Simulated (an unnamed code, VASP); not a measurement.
## Cross-check of GaN between VASP and the unnamed code

One calculation is typed for both programs; each brings its own data sets. How far apart do they land? The cell is taken from a series of runs on this material, whose earlier steps may have relaxed, scaled, displaced or heated it; both programs get it as it stands.

Calculated with the unnamed code; plane waves, with VASP 6.6.1 beside it; PBE.

## (1) Starting point

The structure is cubic, space group F-43m (No. 216). Conventional cell: a = 4.549 Å, b = 4.549 Å, c = 4.549 Å, α = 90.00°, β = 90.00°, γ = 90.00°. Nearest to N lie 4 Ga at 1.97 Å. Nearest to Ga lie 4 N at 1.97 Å. Farther neighbours and most contacts between anions are not listed.

As a file:

```cif
data_structure
_symmetry_space_group_name_H-M 'P 1'
_symmetry_Int_Tables_number 1
_cell_length_a 3.2165
_cell_length_b 3.2165
_cell_length_c 3.2165
_cell_angle_alpha 60.000
_cell_angle_beta 60.000
_cell_angle_gamma 60.000
_cell_volume 23.53
loop_
_atom_site_label
_atom_site_type_symbol
_atom_site_fract_x
_atom_site_fract_y
_atom_site_fract_z
_atom_site_occupancy
N1 N 0.25000 0.25000 0.25000 1
Ga2 Ga 0.00000 0.00000 0.00000 1
```

## (2) the unnamed code: zone-centre phonons, PBE

The unnamed code runs on its PAW soft_1 files.

Second derivatives magnify differences that forces hide, and they need a tight electronic threshold.

input.yaml

```yaml
crystal:
  lattice:
    - [0.0, 2.2744141129, 2.2744141129]
    - [2.2744141129, 0.0, 2.2744141129]
    - [2.2744141129, 2.2744141129, 0.0]
  atoms:
    - { symbol: "N", position: [0.25, 0.25, 0.25] }
    - { symbol: Ga, position: [0.0, 0.0, 0.0] }
kpoints:
  mp_grid: { grid: [16, 16, 16] }
hamiltonian:
  xc: pbe
  pseudopotentials: { kind: paw, paw: { folder: soft_1 } }
scf:
  occupations: { method: fixed }
output:
  eigenvalues: true
phonons:
  method: dfpt
  dielectric: true
  rigid_motions: translations
  raman: true
```

On the command line:

```bash
$ dft run input.yaml --threads 4 --pin off --max-ram 10240MiB --backend cpu --events-out ev --progress --plain --runs-dir out
```

Numbers of over 12 decimals in the logs are rounded to 6 here.

The program printed:

```text
Engine: dft, aarch64-unknown-linux-gnu
Pseudopotentials: kind: paw
Pseudopotential: N, paw, valence charge 5, recommended cutoff 420 eV (normal), soft_1/N.paw
Pseudopotential: Ga, paw, valence charge 13, recommended cutoff 420 eV (normal), soft_1/Ga.paw
Functional definition: PBE
  parameter kappa = 0.804
  parameter beta = 0.066725
  exchange = pbe_x(kappa = kappa, mu = beta*pi^2/3)
  correlation = pbe_c(beta = beta)
Crystal: 2 atoms, lattice volume = 23.531 Å³
Basis set: ecut = 420 eV, 459 PW (Γ), exchange–correlation on 48×48×48 points (8 copies of the dense FFT grid, shifted against one another)
Bands: 13, of which v1, the nominal top of the filled ones, is band 9 counted from 1 (8 counted from 0)
Symmetry: 24 space group operations
k-points: 621 of 4096 (irreducible under 4 space group operations, time reversal used)
Non-local potential: N, projectors of the file, l = 0: 2, l = 1: 2, l = 2: 1
Non-local potential: Ga, projectors of the file, l = 0: 2, l = 1: 2, l = 2: 3, l = 3: 1
PAW form: soft (Blöchl's): semilocal exchange-correlation on the pseudo side does not see the compensation charge
PAW one-centre angular grid: N, 110 points (default); XC on 64 Gauss nodes
PAW one-centre angular grid: Ga, 590 points (default); XC on 64 Gauss nodes
Initial density: superposition of atomic densities (chi_scale 0.1, normalization cell, long waves kept (reshape's long-wave potential 0.00 eV rms))
Initial wavefunctions: pseudopotential atomic-orbital guess
Functional: x = pbe(κ = 0.804, μ = 0.219515), c = pbe(β = 0.066725)
SCF iter   1: F=—  HF=-4168.554886 eV  |F-HF|=—  |Δ(HF+E_count)|=         —  Δρ=1.08e-1  dr2=2.40e0  ethr=3.10e-3  ⟨swp⟩=4.0  Hψ=35694  notcnv=0  defer=1067
preconditioner: auto → none  [insulator: Δε(μ)=2.360 eV  Ē_g=18.899 eV  n_scr=8 (ndim 8)  ℏωp=32.5 eV  f_vac=0.000  ε∞_Penn≈4.0]
SCF iter   2: F=—  HF=-4168.045172 eV  |F-HF|=—  |Δ(HF+E_count)|=   5.10e-1  Δρ=6.07e-2  dr2=5.45e-1  ethr=3.10e-3  ⟨swp⟩=2.1  Hψ=20270  notcnv=0  defer=203
SCF iter   3: F=—  HF=-4167.919370 eV  |F-HF|=—  |Δ(HF+E_count)|=   1.26e-1  Δρ=2.00e-2  dr2=4.77e-2  ethr=3.03e-3  ⟨swp⟩=2.0  Hψ=11439  notcnv=0  defer=1240
SCF iter   4: F=—  HF=-4167.915929 eV  |F-HF|=—  |Δ(HF+E_count)|=   3.44e-3  Δρ=8.07e-3  dr2=6.84e-3  ethr=2.65e-4  ⟨swp⟩=2.0  Hψ=16249  notcnv=0  defer=1240
SCF iter   5: F=—  HF=-4167.912996 eV  |F-HF|=—  |Δ(HF+E_count)|=   2.93e-3  Δρ=8.70e-4  dr2=8.02e-5  ethr=3.80e-5  ⟨swp⟩=2.0  Hψ=14627  notcnv=0  defer=1240
SCF iter   6: F=—  HF=-4167.913027 eV  |F-HF|=—  |Δ(HF+E_count)|=   3.14e-5  Δρ=2.45e-4  dr2=7.52e-6  ethr=4.46e-7  ⟨swp⟩=2.0  Hψ=14827  notcnv=0  defer=1242
SCF iter   7: F=—  HF=-4167.913027 eV  |F-HF|=—  |Δ(HF+E_count)|=   6.64e-7  Δρ=2.70e-5  dr2=8.45e-8  ethr=4.18e-8  ⟨swp⟩=2.0  Hψ=12973  notcnv=0
SCF iter   8: F=—  HF=-4167.913027 eV  |F-HF|=—  |Δ(HF+E_count)|=   1.53e-7  Δρ=8.93e-7  dr2=1.46e-10  ethr=4.70e-10  ⟨swp⟩=2.0  Hψ=13658  notcnv=0
SCF iter   9: F=-4167.913027 eV  HF=-4167.913027 eV  |F-HF|=3.64e-12  |Δ(HF+E_count)|=  2.18e-11  Δρ=5.84e-8  dr2=7.05e-13  ethr=1.00e-12  ⟨swp⟩=5.8  Hψ=39878  notcnv=0
SCF 1 converged in 9 iterations: F = -4167.913027 eV  dr2 = 7.05e-13
  greatest PAW one-centre occupation: 0.995 electrons in one spin orbital (limit 2), on the Ga atom at site 1 (counted from 0), in its partial waves of l = 2
DFPT response loops at Γ: preconditioner auto → none (the input reference at scf.mixing.eps_inf says where Resta's filter doesn't serve); β = 0.50; Broyden in place of MSR1
── the response to a field inside a basis, on 16×16×16 k-points: an SCF that follows is theirs, and a resumed run solves both again ──
Bands: 10, of which v1, the nominal top of the filled ones, is band 9 counted from 1 (8 counted from 0)
k-points: 408
Initial density: handed on by an earlier stage of this run
Initial wavefunctions: pseudopotential atomic-orbital guess (no wavefunctions were taken with the density)
Eigensolver: Dense (408 Hₖ)
SCF iter   1: F=—  HF=-4167.914084 eV  |F-HF|=—  |Δ(HF+E_count)|=         —  Δρ=4.19e-4  dr2=1.15e-5  ethr=1.00e-1
preconditioner: auto → none  [insulator: Δε(μ)=1.581 eV  Ē_g=15.075 eV  n_scr=8 (ndim 8)  ℏωp=32.5 eV  f_vac=0.002  ε∞_Penn≈5.6]
SCF iter   2: F=—  HF=-4167.914086 eV  |F-HF|=—  |Δ(HF+E_count)|=   1.99e-6  Δρ=2.80e-4  dr2=6.68e-6  ethr=6.42e-8
SCF iter   3: F=—  HF=-4167.914089 eV  |F-HF|=—  |Δ(HF+E_count)|=   3.12e-6  Δρ=9.36e-5  dr2=2.08e-6  ethr=3.71e-8
SCF iter   4: F=—  HF=-4167.914088 eV  |F-HF|=—  |Δ(HF+E_count)|=   1.36e-6  Δρ=1.97e-5  dr2=6.79e-8  ethr=1.15e-8
SCF iter   5: F=—  HF=-4167.914088 eV  |F-HF|=—  |Δ(HF+E_count)|=   1.17e-8  Δρ=6.21e-6  dr2=3.89e-9  ethr=3.77e-10
SCF iter   6: F=-4167.914088 eV  HF=-4167.914088 eV  |F-HF|=1.09e-11  |Δ(HF+E_count)|=   1.22e-9  Δρ=4.31e-7  dr2=1.42e-11  ethr=2.16e-11
SCF 1 converged in 6 iterations: F = -4167.914088 eV  dr2 = 1.42e-11
DFPT response loops at Γ: mixed as the last ones told, above
DFPT response loops at Γ: mixed as the last ones told, above
SCF converged after 9 iterations
Free energy (F): -4167.913027 eV
Harris-Foulkes:  -4167.913027 eV  (|F-HF|=3.64e-12)
Internal energy: -4167.913027 eV  (E = F + TS)
E sigma→0 (E₀):  -4167.913027 eV
Fermi energy:    9.223664 eV
--- Per-component energies (eV) ---
  E_band       = -12.470637
  E_kinetic    = 239.704959
  E_local      = -1436.115623  (includes V_loc(G=0)·N_el)
  E_nonlocal   = -54.833461
  E_hartree    = 902.511137
  E_xc         = -121.962097
  E_vxc        = -130.459846  (∫ρ·V_xc dr)
  E_paw        = -2124.380384  (= ΣΔE_a)
  E_vpaw       = -435.789697  (= ΣTr[D̂ρ^β])
  E_aug_tail   = 0.000745  (compensation charges beyond the density's cutoff)
  E_ewald      = -1572.838303
  E_smearing   = -0.000000  (= −TS)
  E_closure    = 0.000000  (closes the sum)
  Σ components = -4167.913027   (vs F -4167.913027, Δ=0.00e0)
--- Band table (eV; the first three rows and the last of 621) ---
  k-point 0: bands = [... 5 lower, -3.9484, 9.2237, 9.2237, 9.2237, 10.7650, 19.3677, 19.3677, 19.3677]
  k-point 1: bands = [... 5 lower, -3.9490, 8.6884, 9.1823, 9.1823, 11.2101, 19.1483, 19.4340, 19.4340]
  k-point 2: bands = [... 5 lower, -3.9498, 7.6900, 9.0676, 9.0676, 11.9376, 18.6594, 19.5969, 19.5969]
  k-point 620: bands = [... 5 lower, -1.9924, 3.6336, 5.6539, 5.7229, 15.3887, 17.3337, 19.2756, 20.2192]
--- Phonons (Γ-DFPT): 2 representative perturbations + reference, on 621 of 4096 k-points (Σ response iterations 6) ---
  k mesh reduced under 4 symmetry operations, with k and −k counted as one. Each operation leaves every solved perturbation unchanged. A smaller set is not considered because the run solves the response to a homogeneous field
  ASR residual: 2.573e-5 → 0.000e0 eV/Å²; symmetrization residual: 7.180e-7 eV/Å²
  ASR residual per site (eV/Å²): 1.04e-5 2.57e-5
  Γ frequencies (cm⁻¹): 0.00 0.00 0.00 515.99 515.99 515.99
  ε∞ (high-frequency dielectric tensor):
        6.144395    -0.000000    -0.000000
       -0.000000     6.144395     0.000000
       -0.000000     0.000000     6.144395
  ε⁰ (static dielectric tensor: ions relaxed, cell fixed):
       11.000713    -0.000000    -0.000000
       -0.000000    11.000713    -0.000000
       -0.000000    -0.000000    11.000713
  ε⁰ − ε∞ (ionic part):
        4.856318    -0.000000    -0.000000
       -0.000000     4.856318    -0.000000
       -0.000000    -0.000000     4.856318
  softest optical mode at Γ: 515.99 cm⁻¹; the repairs (sum rule, projections) moved no ω² at Γ by more than (0.53 cm⁻¹)²
  Born effective charges Z* (e; rows j = field, columns β = displacement):
    site 0:
        -2.68551    0.00000    0.00000
         0.00000   -2.68551   -0.00000
         0.00000   -0.00000   -2.68551
    site 1:
         2.68551   -0.00000   -0.00000
        -0.00000    2.68551    0.00000
        -0.00000    0.00000    2.68551
  Z* charge neutrality: 5.077e-4 e pre-enforcement
  solved inside a basis spanned on kpoints, on 16×16×16 k-points transformed towards the longest dipole: ε∞ is read to err by 1.7e-2, Z* by 1.4e-2 e (field_mesh: kpoints solves on kpoints); Z* is corrected for what the basis lacks
  Raman tensors (in the event stream and the table raman_tensors.tsv): an entry may err by 5.0e-3 Å², one of the second-order susceptibility by 2.3e-2 pm/V (basis, points and sum rule); their sum over the sites missed zero by 3.043e-5 Å² ahead of its enforcement
  optical modes at Γ without the LO–TO term, one row a degenerate level:
      ω (cm⁻¹)  modes    IR ((D/Å)²/amu)  static Raman (Å⁴/amu)  depolarisation
        515.99      3            42.7953                54.3513           0.750
  optical modes at Γ + LO–TO along q̂ = [1.0000, 0.0000, 0.0000]:
      ω (cm⁻¹)  modes    IR ((D/Å)²/amu)  static Raman (Å⁴/amu)  depolarisation
        515.99      2            28.5302                36.2342           0.750
        690.42      1            14.2651                45.6009           0.750
  optical modes at Γ + LO–TO along q̂ = [0.0000, 1.0000, 0.0000]:
      ω (cm⁻¹)  modes    IR ((D/Å)²/amu)  static Raman (Å⁴/amu)  depolarisation
        515.99      2            28.5302                36.2342           0.750
        690.42      1            14.2651                45.6009           0.750
  optical modes at Γ + LO–TO along q̂ = [0.0000, 0.0000, 1.0000]:
      ω (cm⁻¹)  modes    IR ((D/Å)²/amu)  static Raman (Å⁴/amu)  depolarisation
        515.99      2            28.5302                36.2342           0.750
        690.42      1            14.2651                45.6009           0.750
```

Wall time 3.2 min (4 threads of Arm Neoverse V1, shared host); peak memory 2.1 GiB.

The column dr2 measures how far the density is from self-consistency, as an energy; F and HF (Harris–Foulkes) agree once it is small.

(Part 1 of 2 ends here.)

[Lines on the potential files, build, host, timing and source positions are cut from VASP's logs without a mark.]

[Logs are printed without paths, hosts, clocks, repeated set-up lines and the standing remarks that a program may print on its own settings, such as how far it seeks lower states.]

[Hosts, paths, dates, database ids (printed as entryN), source tags and the programs' standing remarks are cut or masked in the printed files.]

[VASP runs that did not converge can be left out without a line of their own.]
